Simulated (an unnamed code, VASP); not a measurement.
# Cross-check of GaS between VASP and the unnamed code

One calculation is typed for both programs; each brings its own data sets. How far apart do they land? The cell is taken from a series of runs on this material, whose earlier steps may have relaxed, scaled, displaced or heated it; both programs get it as it stands.

Method: plane waves, with VASP 6.6.1 beside it; PBEsol, in the unnamed code.

**1. Set-up**

Symmetry: P6_3/mmc, No. 194, hexagonal system. The conventional cell has a = 3.585 Å, b = 3.585 Å, c = 15.500 Å, α = 90.00°, β = 90.00°, γ = 120.00°. Ga has 3 S at 2.34 Å and 1 Ga at 2.48 Å nearest. Nearest to S lie 3 Ga at 2.34 Å. Farther neighbours and most contacts between anions are not listed.

**2. The unnamed code: dielectric response, PBEsol**

Unnamed-code runs on norm-conserving files, of PseudoDojo where its log says so.

The response to a field tests empty states and converges slowly with the mesh.

File input.yaml:

```yaml
crystal:
  lattice:
    - [3.585, 0.0, 0.0]
    - [-1.7925, 3.1047010726, 0.0]
    - [0.0, 0.0, 15.5]
  atoms:
    - { symbol: Ga, position: [0.3333333333, 0.6666666667, 0.17] }
    - { symbol: Ga, position: [0.6666666667, 0.3333333333, 0.67] }
    - { symbol: Ga, position: [0.3333333333, 0.6666666667, 0.33] }
    - { symbol: Ga, position: [0.6666666667, 0.3333333333, 0.83] }
    - { symbol: S, position: [0.3333333333, 0.6666666667, 0.6] }
    - { symbol: S, position: [0.6666666667, 0.3333333333, 0.1] }
    - { symbol: S, position: [0.3333333333, 0.6666666667, 0.9] }
    - { symbol: S, position: [0.6666666667, 0.3333333333, 0.4] }
kpoints:
  mp_grid: { grid: [7, 7, 2] }
scf:
  occupations: { method: fixed }
hamiltonian:
  xc: pbesol
  pseudopotentials: { kind: nc }
dielectric: {}
```

Started as:

```sh
$ dft run input.yaml --threads 8 --pin off --max-ram 16384MiB --backend cpu --events-out ev --progress --plain --runs-dir out
```

Numbers of over 12 decimals in the logs are rounded to 6 here.

Output:

```text
Engine: dft, aarch64-unknown-linux-gnu
Pseudopotentials: kind: nc
Pseudopotential: Ga, nc, valence charge 13, recommended cutoff 1088.45545 eV (normal), Ga.nc.paw (PseudoDojo's, or run here from an input of PseudoDojo's: the run reads no file of this project's for it)
Pseudopotential: S, nc, valence charge 6, recommended cutoff 707.496042 eV (normal), S.nc.paw (PseudoDojo's, or run here from an input of PseudoDojo's: the run reads no file of this project's for it)
Functional definition: PBEsol
  exchange = pbesol_x
  correlation = pbesol_c
Crystal: 8 atoms, lattice volume = 172.520 Å³
Basis set: ecut = 1088.45545 eV, 14087 PW (Γ), exchange–correlation on 80×80×360 points (8 copies of the dense FFT grid, shifted against one another)
Bands: 46, of which v1, the nominal top of the filled ones, is band 38 counted from 1 (37 counted from 0)
Symmetry: 24 space group operations
k-points: 32 of 98 (irreducible under 2 space group operations, time reversal used)
Non-local potential: Ga, projectors of the file, l = 0: 2, l = 1: 2, l = 2: 2
Non-local potential: S, projectors of the file, l = 0: 2, l = 1: 2, l = 2: 2
Initial density: superposition of atomic densities (chi_scale 0.1, normalization cell, long waves kept (reshape's long-wave potential 0.61 eV rms))
Initial wavefunctions: pseudopotential atomic-orbital guess
Functional: x = pbesol(κ = 0.804, μ = 0.123457), c = pbesol(β = 0.046)
SCF iter   1: F=—  HF=-9517.200539 eV  |F-HF|=—  |Δ(HF+E_count)|=         —  Δρ=4.21e-2  dr2=1.16e1  ethr=3.10e-3  ⟨swp⟩=5.5  Hψ=5519  notcnv=0  defer=159
preconditioner: auto → Resta (q_TF=auto, 2.380 Å⁻¹)  ε∞=3.9  [insulator: Δε(μ)=1.142 eV  Ē_g=14.536 eV  n_scr=52 (ndim 8)  ℏωp=24.6 eV  f_vac=0.014  ε∞_Penn≈3.9]
SCF iter   2: F=—  HF=-9515.029757 eV  |F-HF|=—  |Δ(HF+E_count)|=    2.17e0  Δρ=1.83e-2  dr2=7.42e-1  ethr=3.10e-3  ⟨swp⟩=3.8  Hψ=3256  notcnv=0  defer=171
SCF iter   3: F=—  HF=-9514.865668 eV  |F-HF|=—  |Δ(HF+E_count)|=   1.64e-1  Δρ=8.33e-3  dr2=1.41e-1  ethr=9.77e-4  ⟨swp⟩=2.9  Hψ=1812  notcnv=0  defer=186
SCF iter   4: F=—  HF=-9514.840730 eV  |F-HF|=—  |Δ(HF+E_count)|=   2.49e-2  Δρ=1.22e-3  dr2=3.58e-3  ethr=1.86e-4  ⟨swp⟩=3.0  Hψ=1844  notcnv=0  defer=185
SCF iter   5: F=—  HF=-9514.843082 eV  |F-HF|=—  |Δ(HF+E_count)|=   2.35e-3  Δρ=3.83e-4  dr2=3.12e-4  ethr=4.72e-6  ⟨swp⟩=2.2  Hψ=1911  notcnv=0  defer=192
SCF iter   6: F=—  HF=-9514.843486 eV  |F-HF|=—  |Δ(HF+E_count)|=   4.04e-4  Δρ=1.50e-4  dr2=3.12e-5  ethr=4.10e-7  ⟨swp⟩=2.0  Hψ=2543  notcnv=0  defer=191
SCF iter   7: F=—  HF=-9514.843504 eV  |F-HF|=—  |Δ(HF+E_count)|=   1.78e-5  Δρ=3.08e-5  dr2=1.61e-6  ethr=4.10e-8  ⟨swp⟩=2.0  Hψ=2564  notcnv=0  defer=169
SCF iter   8: F=—  HF=-9514.843590 eV  |F-HF|=—  |Δ(HF+E_count)|=   8.60e-5  Δρ=1.04e-5  dr2=1.80e-7  ethr=2.12e-9  ⟨swp⟩=2.9  Hψ=3141  notcnv=0  defer=133
SCF iter   9: F=—  HF=-9514.843590 eV  |F-HF|=—  |Δ(HF+E_count)|=   1.49e-7  Δρ=1.74e-6  dr2=5.11e-9  ethr=2.37e-10  ⟨swp⟩=2.7  Hψ=2840  notcnv=0  defer=133
SCF iter  10: F=—  HF=-9514.843590 eV  |F-HF|=—  |Δ(HF+E_count)|=   3.58e-9  Δρ=4.20e-7  dr2=3.06e-10  ethr=6.72e-12  ⟨swp⟩=2.0  Hψ=2568  notcnv=0  defer=133
SCF iter  11: F=-9514.843590 eV  HF=-9514.843590 eV  |F-HF|=1.82e-12  |Δ(HF+E_count)|=  2.18e-10  Δρ=1.43e-7  dr2=3.62e-11  ethr=1.00e-12  ⟨swp⟩=13.5  Hψ=7325  notcnv=0
SCF 1 converged in 11 iterations: F = -9514.843590 eV  dr2 = 3.62e-11
NSCF: frozen V_eff on 6 k-points
DFPT response loops at Γ: preconditioner auto → Resta (q_TF=auto, 2.380 Å⁻¹)  ε∞=6.3 (no band partly filled); β = 1.00, the filter's whole step (`scf.mixing.beta` (0.50) is not read by the response loops at its default; to damp them type it under 1.00, their step now; it binds the ground state too); Broyden in place of MSR1
── the response to a field inside a basis, on 14×14×4 k-points: an SCF that follows is theirs, and a resumed run solves both again ──
Bands: 39, of which v1, the nominal top of the filled ones, is band 38 counted from 1 (37 counted from 0)
k-points: 112 of 784 (irreducible under 8 space group operations)
Initial density: handed on by an earlier stage of this run
Initial wavefunctions: pseudopotential atomic-orbital guess (no wavefunctions were taken with the density)
Eigensolver: Dense (112 Hₖ)
SCF iter   1: F=—  HF=-9514.066777 eV  |F-HF|=—  |Δ(HF+E_count)|=         —  Δρ=7.74e-4  dr2=2.85e-4  ethr=1.00e-1
preconditioner: auto → Resta (q_TF=auto, 2.380 Å⁻¹)  ε∞=4.7  [insulator: Δε(μ)=1.554 eV  Ē_g=12.756 eV  n_scr=52 (ndim 8)  ℏωp=24.6 eV  f_vac=0.031  ε∞_Penn≈4.7]
SCF iter   2: F=—  HF=-9514.066844 eV  |F-HF|=—  |Δ(HF+E_count)|=   6.69e-5  Δρ=4.00e-4  dr2=9.36e-5  ethr=3.75e-7
SCF iter   3: F=—  HF=-9514.066876 eV  |F-HF|=—  |Δ(HF+E_count)|=   3.21e-5  Δρ=3.81e-5  dr2=4.62e-6  ethr=1.23e-7
SCF iter   4: F=—  HF=-9514.066877 eV  |F-HF|=—  |Δ(HF+E_count)|=   5.77e-7  Δρ=1.48e-5  dr2=5.15e-7  ethr=6.08e-9
SCF iter   5: F=-9514.066877 eV  HF=-9514.066877 eV  |F-HF|=2.09e-8  |Δ(HF+E_count)|=   2.36e-7  Δρ=4.61e-6  dr2=3.69e-8  ethr=6.78e-10
SCF 1 converged in 5 iterations: F = -9514.066877 eV  dr2 = 3.69e-8
DFPT response loops at Γ: preconditioner auto → Resta (q_TF=auto, 2.380 Å⁻¹)  ε∞=6.2 (no band partly filled); β = 1.00, the filter's whole step (`scf.mixing.beta` (0.50) is not read by the response loops at its default; to damp them type it under 1.00, their step now; it binds the ground state too); Broyden in place of MSR1
SCF converged after 11 iterations
Free energy (F): -9514.843590 eV
Harris-Foulkes:  -9514.843590 eV  (|F-HF|=1.82e-12)
Internal energy: -9514.843590 eV  (E = F + TS)
E sigma→0 (E₀):  -9514.843590 eV
Fermi energy:    6.773320 eV
--- Per-component energies (eV) ---
  E_band       = -285.449751
  E_kinetic    = 7243.959418
  E_local      = -8510.437533  (includes V_loc(G=0)·N_el)
  E_nonlocal   = -3982.957789
  E_hartree    = 3377.363770
  E_xc         = -2596.998672
  E_vxc        = -1790.741218  (∫ρ·V_xc dr)
  E_ewald      = -5045.772784
  E_smearing   = -0.000000  (= −TS)
  E_closure    = -0.000000  (closes the sum)
  Σ components = -9514.843590   (vs F -9514.843590, Δ=0.00e0)
--- Band table (eV; the first three rows and the last of 32) ---
  k-point 0: bands = [... 34 lower, 5.2788, 5.3515, 5.3515, 6.7733, 8.3171, 9.0370, 9.4972, 9.7093, ... 4 higher]
  k-point 1: bands = [... 34 lower, 5.3210, 5.3210, 6.0205, 6.0205, 8.7766, 8.7766, 9.5842, 9.5842, ... 4 higher]
  k-point 2: bands = [... 34 lower, 4.9607, 5.0891, 5.6328, 6.6246, 9.2869, 9.6744, 9.9524, 10.2018, ... 4 higher]
  k-point 31: bands = [... 34 lower, 4.1908, 4.1908, 5.4692, 5.4692, 9.2362, 9.2362, 9.6570, 9.6570, ... 4 higher]
--- Dielectric response (ions clamped): 3 representative field directions + reference, inside a basis on a mesh of 784 k-points (Σ response iterations 12) ---
  ε∞ (high-frequency dielectric tensor):
        7.184303     0.000000     0.000000
        0.000000     7.184303     0.000000
        0.000000     0.000000     5.722816
  Born effective charges Z* (e; rows j = field, columns β = displacement):
    site 0:
         2.26740   -0.00000    0.00000
        -0.00000    2.26740    0.00000
        -0.00000    0.00000    0.98257
    site 1:
         2.26740    0.00000   -0.00000
         0.00000    2.26740   -0.00000
         0.00000   -0.00000    0.98257
    site 2:
         2.26740    0.00000   -0.00000
        -0.00000    2.26740   -0.00000
        -0.00000    0.00000    0.98257
    site 3:
         2.26740    0.00000    0.00000
        -0.00000    2.26740    0.00000
         0.00000    0.00000    0.98257
    site 4:
        -2.26740   -0.00000    0.00000
         0.00000   -2.26740    0.00000
         0.00000   -0.00000   -0.98257
    site 5:
        -2.26740   -0.00000   -0.00000
         0.00000   -2.26740    0.00000
         0.00000    0.00000   -0.98257
    site 6:
        -2.26740   -0.00000   -0.00000
         0.00000   -2.26740   -0.00000
         0.00000    0.00000   -0.98257
    site 7:
        -2.26740   -0.00000    0.00000
        -0.00000   -2.26740   -0.00000
        -0.00000   -0.00000   -0.98257
  Z* charge neutrality: 2.489e-2 e pre-enforcement
  solved inside a basis spanned on kpoints, on 14×14×4 k-points, its susceptibility summed on 16×16×4: ε∞ is read to err by 3.8e-2, Z* by 2.5e-2 e (field_mesh: kpoints solves on kpoints); Z* is corrected for what the basis lacks
```

Elapsed: 2.8 min, on 8 threads of Arm Neoverse V1, shared host; peak memory 4.8 GiB.

(Part 1 of 2 ends here.)

[Lines on the potential files, build, host, timing and source positions are cut from VASP's logs without a mark.]

[Logs are printed without paths, hosts, clocks, repeated set-up lines and the standing remarks that a program may print on its own settings, such as how far it seeks lower states.]

[Hosts, paths, dates, database ids (printed as entryN), source tags and the programs' standing remarks are cut or masked in the printed files.]

[VASP runs that did not converge can be left out without a line of their own.]
